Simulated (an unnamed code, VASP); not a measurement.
# AlH3 (R-3c) in two plane-wave programs, part 2 of 2

One calculation is typed for both programs; each brings its own data sets. How far apart do they land? The cell is taken from a series of runs on this material, whose earlier steps may have relaxed, scaled, displaced or heated it; both programs get it as it stands.

VASP 6.6.1 and the unnamed code.

So far: The structure; the unnamed code: single point, PBE0.

## Step 3: VASP: single point, PBE0

Level of this step: PBE0; plane waves and PAW (Al, H) (VASP).

The same cell, functional, mesh and smearing now go to VASP, with its own data sets.

Lines of VASP's logs that name or quote its potential files are left out.

The run reads the wave functions of an earlier VASP run, which isn't shown here.

The input, INCAR:

```
SYSTEM = AlH3
PREC = Accurate
ENCUT = 400
EDIFF = 1E-06
NELM = 100
ISMEAR = -1
SIGMA = 0.01
LREAL = .FALSE.
ALGO = Normal
LHFCALC = .TRUE.
AEXX = 0.25
GGA = PE
LASPH = .TRUE.
NBANDS = 14
PRECFOCK = Fast
LORBIT = 11
LWAVE = .FALSE.
LCHARG = .FALSE.
ISIF = 2
```

The input, POSCAR:

```
AlH3
1.0
    2.1727266475      1.2544243336      3.9252272507
   -2.1727266475      1.2544243336      3.9252272507
    0.0000000000     -2.5088486108      3.9252272687
Al H
2 6
Direct
    0.5000000000      0.5000000000      0.5000000000
    0.0000000000      0.0000000000      0.0000000000
    0.4024100000      0.7500000000      0.0975900000
    0.7500000000      0.0975900000      0.4024100000
    0.9024100000      0.5975900000      0.2500000000
    0.2500000000      0.9024100000      0.5975900000
    0.5975900000      0.2500000000      0.9024100000
    0.0975900000      0.4024100000      0.7500000000
```

The input, KPOINTS:

```
Automatic mesh
0
Gamma
2 2 2
0 0 0
```

The projector-augmented-wave data sets are Al and H (PBE family, release 64).

Launch:

```
$ export OMP_NUM_THREADS=4
$ mpirun -np 1 vasp_std
```

Numbers of over 12 decimals in the logs are rounded to 6 here.

The log of the run:

```text
[banner, memory and clock lines left out]
running    1 mpi-ranks, on    1 nodes
 distrk:  each k-point on    1 cores,    1 groups
 distr:  one band on    1 cores,    1 groups
 Offloading initialized ...    1 GPUs detected
 POSCAR found type information on POSCAR AlH
 POSCAR found :  2 types and       8 ions
 LDA part: xc-table for (Slater+PW92), standard interpolation
 found WAVECAR, reading the header
 POSCAR, INCAR and KPOINTS ok, starting setup
 FFT: planning ... GRIDC
 FFT: planning ... GRID_SOFT
 FFT: planning ... GRID
 reading WAVECAR
 the WAVECAR file was read successfully
 initial charge from wavefunction
 entering main loop
       N       E                     dE             d eps       ncg     rms          rms(c)
DAV:   1    -0.335623226830E+02   -0.33562E+02   -0.82952E-01   156   0.446E+00    0.113E+01
DAV:   2    -0.335688991500E+02   -0.65765E-02   -0.11991E-02   144   0.580E-01    0.761E+00
DAV:   3    -0.335680580050E+02    0.84114E-03   -0.55555E-04   124   0.137E-01    0.461E+00
DAV:   4    -0.335677070265E+02    0.35098E-03   -0.18088E-04   118   0.691E-02    0.276E+00
DAV:   5    -0.335675953495E+02    0.11168E-03   -0.72703E-05   124   0.424E-02    0.164E+00
DAV:   6    -0.335675605400E+02    0.34809E-04   -0.22222E-05   124   0.232E-02    0.971E-01
DAV:   7    -0.335675493850E+02    0.11155E-04   -0.60576E-06   124   0.120E-02    0.569E-01
DAV:   8    -0.335675458110E+02    0.35740E-05   -0.16306E-06    96   0.635E-03    0.334E-01
DAV:   9    -0.335675447359E+02    0.10752E-05   -0.57653E-07    56   0.419E-03    0.196E-01
DAV:  10    -0.335675444799E+02    0.25591E-06   -0.24467E-07    56   0.300E-03
   1 F= -.33567544E+02 E0= -.33567544E+02  d E =-.881693E-14
```

From OUTCAR (step 3):

```text
ion  position               nearest neighbor table
   1  0.500  0.500  0.500-   3 1.72   7 1.72   5 1.72   8 1.72   4 1.72   6 1.72   2 3.19   2 3.19
                             2 3.19   2 3.19   2 3.19   2 3.19
   2  0.000  0.000  0.000-   4 1.72   6 1.72   5 1.72   8 1.72   7 1.72   3 1.72   1 3.19   1 3.19
                             1 3.19   1 3.19   1 3.19   1 3.19
   3  0.402  0.750  0.098-   1 1.72   2 1.72
   4  0.750  0.098  0.402-   2 1.72   1 1.72
   5  0.902  0.598  0.250-   1 1.72   2 1.72
   6  0.250  0.902  0.598-   2 1.72   1 1.72
   7  0.598  0.250  0.902-   1 1.72   2 1.72
   8  0.098  0.402  0.750-   1 1.72   2 1.72

  LATTYP: Found a trigonal (rhomboedric) cell.
 ALAT       =     4.6585116146
 COS(alpha) =     0.5649433493

 Subroutine GETGRP returns: Found 12 space group operations
 (whereof  6 operations were pure point group operations)

The static configuration has the point symmetry S_6 .
 The point group associated with its full space group is D_3d.

 Found      4 irreducible k-points:

   k-points           NKPTS =      4   k-points in BZ     NKDIM =      8   number of bands    NBANDS=     14

   dimension x,y,z NGX =    30 NGY =   30 NGZ =   30
   dimension x,y,z NGXF=    60 NGYF=   60 NGZF=   60

   ENCUT  =  400.0 eV  29.40 Ry    5.42 a.u.   7.60  7.60  7.60*2*pi/ulx,y,z

   NELECT =      12.0000    total number of electrons

 k-points in reciprocal lattice and weights: Automatic mesh
   0.00000000  0.00000000  0.00000000       0.125
   0.50000000  0.00000000  0.00000000       0.375
   0.50000000  0.50000000  0.00000000       0.375
   0.50000000  0.50000000  0.50000000       0.125

  exchange ACFDT corr.  =         0.00000000  see jH, gK, PRB 81, 115126

 average (electrostatic) potential at core
       1 -73.0670       2 -73.0670       3 -28.5871       4 -28.5871       5 -28.5871
       6 -28.5871       7 -28.5871       8 -28.5871

 E-fermi :   0.2207

 k-point     1 :       0.0000    0.0000    0.0000
  band No.  band energies     occupation
    ...
      2      -2.5795      2.00000
      3      -1.5762      2.00000
      4      -1.5762      2.00000
      5      -0.0845      2.00000
      6      -0.0845      2.00000
      7       4.5712      0.00000
      8       8.0191      0.00000
      9       8.0605      0.00000
     10       8.0605      0.00000
     11       9.4347      0.00000
    ...

 k-point     2 :       0.5000    0.0000    0.0000
  band No.  band energies     occupation
    ...
      2      -6.9027      2.00000
      3      -1.7363      2.00000
      4      -1.7363      2.00000
      5      -1.3750      2.00000
      6      -1.3750      2.00000
      7       6.0494      0.00000
      8       6.0494      0.00000
      9       9.6618      0.00000
     10       9.6618      0.00000
     11      12.6359      0.00000
    ...

 k-point     3 :       0.5000    0.5000    0.0000
  band No.  band energies     occupation
    ...
      2      -5.0994      2.00000
      3      -3.6278      2.00000
      4      -3.3280      2.00000
      5      -3.2243      2.00000
      6      -0.1902      2.00000
      7       7.7647      0.00000
      8      10.0111      0.00000
      9      10.2243      0.00000
     10      10.3016      0.00000
     11      12.6168      0.00000
    ...

  Total       -0.5146732     -0.5146732     -1.9085806     -0.0000000     -0.0000000      0.0000000
  in kB      -12.8462540    -12.8462540    -47.6382139     -0.0000000     -0.0000002      0.0000000
  external PRESSURE =     -24.4435740 kB  Pullay stress =       0.0000000 kB

  energy-cutoff  :      400.00
  volume of cell :       64.19
      direct lattice vectors                 reciprocal lattice vectors
     2.172726648  1.254424334  3.925227251     0.230125589  0.132863071  0.084920772
    -2.172726648  1.254424334  3.925227251    -0.230125589  0.132863071  0.084920772
     0.000000000 -2.508848611  3.925227269     0.000000000 -0.265726141  0.084920774

 POSITION                                       TOTAL-FORCE (eV/Angst)
 -----------------------------------------------------------------------------------
      0.00000      0.00000      5.88784         0.000000     -0.000000      0.000000
      0.00000      0.00000      0.00000        -0.000000      0.000000      0.000000
     -0.75522      1.20077      4.90653        -0.016864     -0.029209      0.000000
      1.41751      0.05365      4.90653        -0.016864      0.029209     -0.000000
      0.66229      1.25442      6.86915        -0.033727      0.000000      0.000000
     -1.41751     -0.05365      6.86915         0.016864     -0.029209      0.000000
      0.75522     -1.20077      6.86915         0.016864      0.029209     -0.000000
     -0.66229     -1.25442      4.90653         0.033727      0.000000      0.000000
 -----------------------------------------------------------------------------------
    total drift:                               -0.000000      0.000000     -0.000000

  FREE ENERGIE OF THE ION-ELECTRON SYSTEM (eV)
  ---------------------------------------------------
  free  energy   TOTEN  =       -33.5675444799 eV

  energy  without entropy=      -33.5675444799  energy(sigma->0) =      -33.56754448

 total charge
# of ion       s       p       d       tot
------------------------------------------
    1        0.382   0.397   0.000   0.779
    2        0.382   0.397   0.000   0.779
    3        0.601   0.005   0.000   0.606
    4        0.601   0.005   0.000   0.606
    5        0.601   0.005   0.000   0.606
    6        0.601   0.005   0.000   0.606
    7        0.601   0.005   0.000   0.606
    8        0.601   0.005   0.000   0.606
--------------------------------------------------
tot          4.370   0.825   0.000   5.196

[... 1 further part left out ...]
```

The run ends at a pressure of -2.44 GPa, with forces up to 0.034 eV/Å.

## Step 4: Comparison

Known differences besides the potentials themselves: exact exchange at q = 0 is treated differently, which shows on coarse meshes; VASP keeps PBE cores, the unnamed code makes them for the functional; the cutoff is 420 eV in the unnamed code and 400 eV in VASP; VASP takes a coarser grid for exact exchange (PRECFOCK = Fast). Total energies have different zeros and are not compared.

Compared:

```tsv
quantity	unnamed code	VASP	difference
gap on the k mesh (eV)	4.632	4.656	-0.024
```

The largest component of a force difference here is 18 meV/Å. A gap on the mesh is an upper bound, since the band edges may lie between its points.

## Step 5: What came out

```
difference in gap on the k mesh (single point, PBE0) : -0.024 eV
r.m.s. force difference (single point, PBE0)         : 9.1 meV/Å
```

The r.m.s. force difference is 9.1 meV/Å (single point, PBE0), within the 12 meV/Å picked in this series as the mark of a large difference. How closely two codes agree says nothing of how well the functional describes the real material.

[Lines on the potential files, build, host, timing and source positions are cut from VASP's logs without a mark.]

[Logs are printed without paths, hosts, clocks, repeated set-up lines and the standing remarks that a program may print on its own settings, such as how far it seeks lower states.]

[Hosts, paths, dates, database ids (printed as entryN), source tags and the programs' standing remarks are cut or masked in the printed files.]

[VASP runs that did not converge can be left out without a line of their own.]
